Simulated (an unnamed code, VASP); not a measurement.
# PtS2 in two plane-wave programs, part 2 of 2

One calculation is typed for both programs; each brings its own data sets. How far apart do they land? The cell is taken from a series of runs on this material, whose earlier steps may have relaxed, scaled, displaced or heated it; both programs get it as it stands.

VASP 6.6.1 and the unnamed code.

So far: The starting structure; the unnamed code: zone-centre phonons, PBE with D3(BJ).

**3. VASP: zone-centre phonons, PBE with D3(BJ)**

Level of this step: PBE with D3(BJ); plane waves and PAW (S, Pt) (VASP).

The same cell, functional, mesh and smearing now go to VASP, with its own data sets.

Lines of VASP's logs that name or quote its potential files are left out.

INCAR reads:

```
SYSTEM = PtS2
PREC = Accurate
ENCUT = 500
EDIFF = 1E-08
NELM = 120
ISMEAR = 0
SIGMA = 0.01
LREAL = .FALSE.
ALGO = Normal
GGA = PE
IVDW = 12
NBANDS = 17
LASPH = .TRUE.
LORBIT = 11
LWAVE = .FALSE.
LCHARG = .FALSE.
ISIF = 2
IBRION = 6
NFREE = 2
POTIM = 0.015
NSW = 1
GGA_COMPAT = .FALSE.
EFERMI = MIDGAP
KPAR = 2
```

POSCAR reads:

```
PtS2
1.0
    3.5848727010      0.0000000000      0.0000000000
   -1.7924363505      3.1045908284      0.0000000000
    0.0000000000      0.0000000000      4.7524440652
S Pt
2 1
Direct
    0.3333333333      0.6666666667      0.2543103475
    0.6666666667      0.3333333333      0.7456896525
    0.0000000000      0.0000000000      0.0000000000
```

KPOINTS reads:

```
Automatic mesh
0
Gamma
12 12 8
0 0 0
```

PAW data sets: S and Pt (PBE family, release 64).

Run with:

```bash
> mpirun -np 2 vasp_std
```

Numbers of over 12 decimals in the logs are rounded to 6 here.

The program printed:

```text
[banner, memory and clock lines left out]
running    2 mpi-ranks, on    1 nodes
 distrk:  each k-point on    1 cores,    2 groups
 distr:  one band on    1 cores,    1 groups

 POSCAR found type information on POSCAR S Pt
 POSCAR found :  2 types and       3 ions
 LDA part: xc-table for (Slater+PW92), standard interpolation
 POSCAR, INCAR and KPOINTS ok, starting setup
 FFT: planning ... GRIDC
 FFT: planning ... GRID_SOFT
 FFT: planning ... GRID
 WAVECAR not read
 entering main loop
       N       E                     dE             d eps       ncg     rms          rms(c)
DAV:   1     0.108727169027E+03    0.10873E+03   -0.10299E+04  4582   0.112E+03
DAV:   2    -0.117951788219E+02   -0.12052E+03   -0.11688E+03  5642   0.224E+02
DAV:   3    -0.166039652871E+02   -0.48088E+01   -0.47712E+01  5615   0.467E+01
DAV:   4    -0.166532255711E+02   -0.49260E-01   -0.49239E-01  5927   0.512E+00
DAV:   5    -0.166539890277E+02   -0.76346E-03   -0.76340E-03  5867   0.615E-01    0.178E+01
DAV:   6    -0.156201076593E+02    0.10339E+01   -0.69456E+00  4502   0.257E+01    0.123E+01
DAV:   7    -0.153598416417E+02    0.26027E+00   -0.13115E+00  4519   0.118E+01    0.581E+00
DAV:   8    -0.153462742101E+02    0.13567E-01   -0.72432E-02  5005   0.188E+00    0.132E+00
DAV:   9    -0.153427267546E+02    0.35475E-02   -0.10041E-02  5620   0.105E+00    0.230E-01
DAV:  10    -0.153428946133E+02   -0.16786E-03   -0.14383E-03  5516   0.251E-01    0.932E-02
DAV:  11    -0.153429478273E+02   -0.53214E-04   -0.56999E-05  5518   0.615E-02    0.463E-02
DAV:  12    -0.153429501119E+02   -0.22846E-05   -0.92700E-06  5559   0.277E-02    0.851E-03
DAV:  13    -0.153429512307E+02   -0.11188E-05   -0.10042E-06  5435   0.754E-03    0.377E-03
DAV:  14    -0.153429513515E+02   -0.12075E-06   -0.19675E-07  5567   0.326E-03    0.815E-04
DAV:  15    -0.153429513127E+02    0.38815E-07   -0.10907E-08  4534   0.783E-04    0.363E-04
DAV:  16    -0.153429512981E+02    0.14534E-07   -0.20202E-09  2683   0.304E-04    0.655E-05
DAV:  17    -0.153429512994E+02   -0.13022E-08   -0.22574E-10  2467   0.120E-04
   1 F= -.16667986E+02 E0= -.16667986E+02  d E =-.187910E-51
[... from here on, the cycles between the ionic steps are left out ...]
   2 F= -.16666968E+02 E0= -.16666968E+02  d E =-.137685E-45
   3 F= -.16666968E+02 E0= -.16666968E+02  d E =-.134588E-45
   4 F= -.16666154E+02 E0= -.16666154E+02  d E =-.340294E-39
   5 F= -.16667369E+02 E0= -.16667369E+02  d E =-.134261E-65
   6 F= -.16666178E+02 E0= -.16666178E+02  d E =-.160955E-52
   7 F= -.16666178E+02 E0= -.16666178E+02  d E =-.161193E-52
   8 F= -.16665948E+02 E0= -.16665948E+02  d E =-.973503E-51
 Finite differences progress:
  Degree of freedom:   4/  4
  Displacement:        1/  2
  Total:               7/  8
 bond charge predicted
       N       E                     dE             d eps       ncg     rms          rms(c)
DAV:   1    -0.153351764062E+02    0.57368E-02   -0.48167E+00  4475   0.115E+01    0.555E-01
DAV:   2    -0.153416947956E+02   -0.65184E-02   -0.67799E-02  5472   0.185E+00    0.243E-01
DAV:   3    -0.153410763332E+02    0.61846E-03   -0.18333E-03  5594   0.286E-01    0.145E-01
DAV:   4    -0.153409048906E+02    0.17144E-03   -0.94646E-04  5303   0.169E-01    0.450E-02
DAV:   5    -0.153409158010E+02   -0.10910E-04   -0.45290E-05  5501   0.450E-02    0.171E-02
DAV:   6    -0.153409130065E+02    0.27945E-05   -0.13765E-05  5260   0.240E-02    0.716E-03
DAV:   7    -0.153409131829E+02   -0.17645E-06   -0.24478E-06  5838   0.105E-02    0.334E-03
DAV:   8    -0.153409131558E+02    0.27132E-07   -0.38326E-07  4895   0.373E-03    0.678E-04
DAV:   9    -0.153409131632E+02   -0.73815E-08   -0.13062E-08  4544   0.815E-04
   9 F= -.16665948E+02 E0= -.16665948E+02  d E =-.976273E-51
 Finite differences progress:
  Degree of freedom:   4/  4
  Displacement:        2/  2
  Total:               8/  8
```

From OUTCAR (step 3):

```text
ion  position               nearest neighbor table
   1  0.333  0.667  0.254-   3 2.40   3 2.40   3 2.40
   2  0.667  0.333  0.746-   3 2.40   3 2.40   3 2.40
   3  0.000  0.000  0.000-   1 2.40   2 2.40   2 2.40   1 2.40   2 2.40   1 2.40

  LATTYP: Found a hexagonal cell.
 ALAT       =     3.5848727010
 C/A-ratio  =     1.3256939539

 Subroutine GETGRP returns: Found 12 space group operations
 (whereof 12 operations were pure point group operations)

The static configuration has the point symmetry D_3d.

 Found    131 irreducible k-points:

   k-points           NKPTS =    131   k-points in BZ     NKDIM =    131   number of bands    NBANDS=     17

   dimension x,y,z NGX =    28 NGY =   28 NGZ =   36
   dimension x,y,z NGXF=    56 NGYF=   56 NGZF=   72

   ENCUT  =  500.0 eV  36.75 Ry    6.06 a.u.   6.54  6.54  8.66*2*pi/ulx,y,z

   NELECT =      22.0000    total number of electrons

 k-points in reciprocal lattice and weights: Automatic mesh
   0.00000000  0.00000000  0.00000000       0.001
   0.08333333  0.00000000  0.00000000       0.005
   0.16666667 -0.00000000  0.00000000       0.005
   0.25000000  0.00000000  0.00000000       0.005
   0.33333333  0.00000000  0.00000000       0.005
   0.41666667  0.00000000  0.00000000       0.005
   0.50000000  0.00000000  0.00000000       0.003
   0.08333333  0.08333333  0.00000000       0.005
   0.16666667  0.08333333  0.00000000       0.010
[...]
0.33333333  0.25000000  0.50000000       0.010
   0.33333333  0.33333333  0.50000000       0.002

 Edisp (eV)   -1.32503

 average (electrostatic) potential at core
       1 -84.9620       2 -85.0019       3 -67.8484

 E-fermi :   7.7201

 k-point     1 :       0.0000    0.0000    0.0000
  band No.  band energies     occupation
    ...
      7       3.4727      2.00000
      8       5.2127      2.00000
      9       6.0983      2.00000
     10       6.0983      2.00000
     11       7.6166      2.00000
     12       8.9481      0.00000
     13       8.9481      0.00000
     14      11.4518      0.00000
     15      12.6402      0.00000
     16      15.1087      0.00000
    ...

 k-point     2 :       0.0833    0.0000    0.0000
  band No.  band energies     occupation
    ...
      7       3.4037      2.00000
      8       4.9827      2.00000
      9       5.9908      2.00000
     10       6.0723      2.00000
     11       7.4207      2.00000
     12       8.8701      0.00000
     13       8.9545      0.00000
     14      11.9477      0.00000
     15      12.9888      0.00000
     16      14.9068      0.00000
    ...

 k-point     3 :       0.1667   -0.0000    0.0000
  band No.  band energies     occupation
    ...
      7       3.2522      2.00000
      8       4.4801      2.00000
      9       5.7965      2.00000
     10       5.9242      2.00000
     11       6.8734      2.00000
     12       8.9025      0.00000
     13       9.0428      0.00000
     14      12.7715      0.00000
     15      13.6379      0.00000
     16      14.8986      0.00000
    ...

 Edisp (eV)   -1.32503

  Total      -0.39821    -0.39821    -0.32490    -0.00000     0.00000    -0.00000
  in kB     -12.06223   -12.06223    -9.84169    -0.00000     0.00000    -0.00000
  external pressure =      -11.32 kB  Pullay stress =        0.00 kB

  energy-cutoff  :      500.00
  volume of cell :       52.89
      direct lattice vectors                 reciprocal lattice vectors
     3.584872701  0.000000000  0.000000000     0.278949933  0.161051819  0.000000000
    -1.792436351  3.104590828  0.000000000     0.000000000  0.322103638  0.000000000
     0.000000000  0.000000000  4.752444065     0.000000000  0.000000000  0.210418047

 POSITION                                       TOTAL-FORCE (eV/Angst)
 -----------------------------------------------------------------------------------
     -0.00000      2.06973      1.20860         0.000000      0.000000     -0.174583
      1.79244      1.03486      3.54385        -0.000000     -0.000000     -0.097101
      0.00000      0.00000     -0.01500         0.000000      0.000000      0.271683
 -----------------------------------------------------------------------------------
    total drift:                                0.000000      0.000000      0.000043

  FREE ENERGIE OF THE ION-ELECTRON SYSTEM (eV)
  ---------------------------------------------------
  free  energy   TOTEN  =       -16.6659480264 eV

  energy  without entropy=      -16.6659480264  energy(sigma->0) =      -16.66594803

 Eigenvectors and eigenvalues of the dynamical matrix
 ----------------------------------------------------

   1 f  =    9.846194 THz    61.865463 2PiTHz  328.433689 cm-1    40.720569 meV
             X         Y         Z           dx          dy          dz
     -0.000000  2.069727  1.208596    -0.000000   -0.000000   -0.707107
      1.792436  1.034864  3.543848    -0.000000    0.000000    0.707107
      0.000000  0.000000  0.000000     0.000000   -0.000000    0.000000

   2 f  =    9.576077 THz    60.168265 2PiTHz  319.423538 cm-1    39.603453 meV
             X         Y         Z           dx          dy          dz
     -0.000000  2.069727  1.208596     0.000000    0.000000   -0.613404
      1.792436  1.034864  3.543848     0.000000    0.000000   -0.613404
      0.000000  0.000000  0.000000    -0.000000    0.000000    0.497464

   3 f  =    9.023726 THz    56.697741 2PiTHz  300.999094 cm-1    37.319115 meV
             X         Y         Z           dx          dy          dz
     -0.000000  2.069727  1.208596     0.000000   -0.613411   -0.000000
      1.792436  1.034864  3.543848     0.000000   -0.613411   -0.000000
      0.000000  0.000000  0.000000     0.000000    0.497448    0.000000

   4 f  =    9.023726 THz    56.697741 2PiTHz  300.999094 cm-1    37.319115 meV
             X         Y         Z           dx          dy          dz
     -0.000000  2.069727  1.208596     0.613411   -0.000000   -0.000000
      1.792436  1.034864  3.543848     0.613411    0.000000    0.000000
      0.000000  0.000000  0.000000    -0.497448   -0.000000    0.000000

   5 f  =    8.758055 THz    55.028484 2PiTHz  292.137275 cm-1    36.220390 meV
             X         Y         Z           dx          dy          dz
     -0.000000  2.069727  1.208596    -0.000069    0.707107   -0.000000
      1.792436  1.034864  3.543848     0.000069   -0.707107    0.000000
      0.000000  0.000000  0.000000    -0.000000    0.000000    0.000000

   6 f  =    8.758055 THz    55.028484 2PiTHz  292.137275 cm-1    36.220390 meV
             X         Y         Z           dx          dy          dz
     -0.000000  2.069727  1.208596     0.707107    0.000069   -0.000000
      1.792436  1.034864  3.543848    -0.707107   -0.000069    0.000000
      0.000000  0.000000  0.000000    -0.000000   -0.000000    0.000000

   7 f/i=    0.000455 THz     0.002861 2PiTHz    0.015191 cm-1     0.001883 meV
             X         Y         Z           dx          dy          dz
     -0.000000  2.069727  1.208596    -0.351749   -0.000000    0.000000
      1.792436  1.034864  3.543848    -0.351749   -0.000000   -0.000000
      0.000000  0.000000  0.000000    -0.867494   -0.000000    0.000000

   8 f/i=    0.000455 THz     0.002861 2PiTHz    0.015191 cm-1     0.001883 meV
             X         Y         Z           dx          dy          dz
     -0.000000  2.069727  1.208596    -0.000000   -0.351749    0.000000
      1.792436  1.034864  3.543848    -0.000000   -0.351749    0.000000
      0.000000  0.000000  0.000000     0.000000   -0.867494    0.000000

   9 f/i=    0.000650 THz     0.004082 2PiTHz    0.021672 cm-1     0.002687 meV
             X         Y         Z           dx          dy          dz
     -0.000000  2.069727  1.208596     0.000000    0.000000    0.351760
      1.792436  1.034864  3.543848     0.000000    0.000000    0.351760
      0.000000  0.000000  0.000000    -0.000000    0.000000    0.867485

 ELASTIC MODULI CONTR FROM IONIC RELAXATION (kBar)
 Direction    XX          YY          ZZ          XY          YZ          ZX
 --------------------------------------------------------------------------------
 XX        -698.2115   -397.1030   -690.0545      0.0000    306.1832     -0.0000
 YY        -397.1030   -698.2115   -690.0545     -0.0000   -306.1832      0.0000
 ZZ        -690.0545   -690.0545   -869.4766      0.0000     -0.0000     -0.0000
 XY           0.0000     -0.0000      0.0000   -150.5542     -0.0000    306.1839
 YZ         306.1832   -306.1832     -0.0000     -0.0000   -622.6868      0.0000
 ZX          -0.0000      0.0000     -0.0000    306.1839      0.0000   -622.6899
 --------------------------------------------------------------------------------

 total charge
# of ion       s       p       d       tot
------------------------------------------
    1        1.366   2.262   0.000   3.628
    2        1.366   2.262   0.000   3.628
    3        0.692   0.768   7.976   9.436
--------------------------------------------------
tot          3.424   5.293   7.976  16.693

[... 3 further parts left out ...]
```

CONTCAR:

```
PtS2
   1.00000000000000
     3.5848727010000001    0.0000000000000000    0.0000000000000000
    -1.7924363505000001    3.1045908284000001    0.0000000000000000
     0.0000000000000000    0.0000000000000000    4.7524440651999997
  S               Pt
     2     1
Direct
     0.3333333332999970    0.6666666667000030    0.2543103475000024
     0.6666666667000030    0.3333333332999970    0.7456896524999976
     0.0000000000000000    0.0000000000000000   -0.0031562707091785
```

Levels, forces or a CONTCAR printed for this step are those of its last displaced cell, not of the structure at rest.

**4. Differences**

Known differences besides the potentials themselves: the data sets hold 30 valence electrons in the unnamed code (on its PAW soft_1 files) and 22 in VASP; the cutoff is 420 eV in the unnamed code and 500 eV in VASP; the unnamed code takes the dispersion share of the force constants at frozen C6 weights, VASP differentiates the full forces; VASP uses finite displacements, the unnamed code perturbation theory. Total energies have different zeros and are not compared.

The two programs side by side:

```tsv
quantity	unnamed code	VASP	difference
optical mode 1 to 2 (cm⁻¹)	293.2	292.1	+0.37 %
optical mode 3 to 4 (cm⁻¹)	301.6	301.0	+0.19 %
optical mode 5 (cm⁻¹)	319.3	319.4	-0.04 %
optical mode 6 (cm⁻¹)	329.1	328.4	+0.21 %
```

Modes are paired by rising frequency, not by their patterns, so a pair may set unlike modes beside each other; they are those without the splitting of longitudinal modes.

**5. Results**

* r.m.s. difference of the optical zone-centre modes, each program's sorted by frequency (zone-centre phonons, PBE with D3(BJ)): 0.76 cm⁻¹

In words: The r.m.s. difference of the optical zone-centre modes, each program's sorted by frequency is 0.76 cm⁻¹ (zone-centre phonons, PBE with D3(BJ)). The data sets hold unlike numbers of valence electrons (30 in the unnamed code and 22 in VASP), so part of the differences may come from the potentials. Such differences can come from data sets, numerical settings and the points named under the comparisons, not from the functional's error against experiment.

[Lines on the potential files, build, host, timing and source positions are cut from VASP's logs without a mark.]

[Logs are printed without paths, hosts, clocks, repeated set-up lines and the standing remarks that a program may print on its own settings, such as how far it seeks lower states.]

[Hosts, paths, dates, database ids (printed as entryN), source tags and the programs' standing remarks are cut or masked in the printed files.]

[VASP runs that did not converge can be left out without a line of their own.]
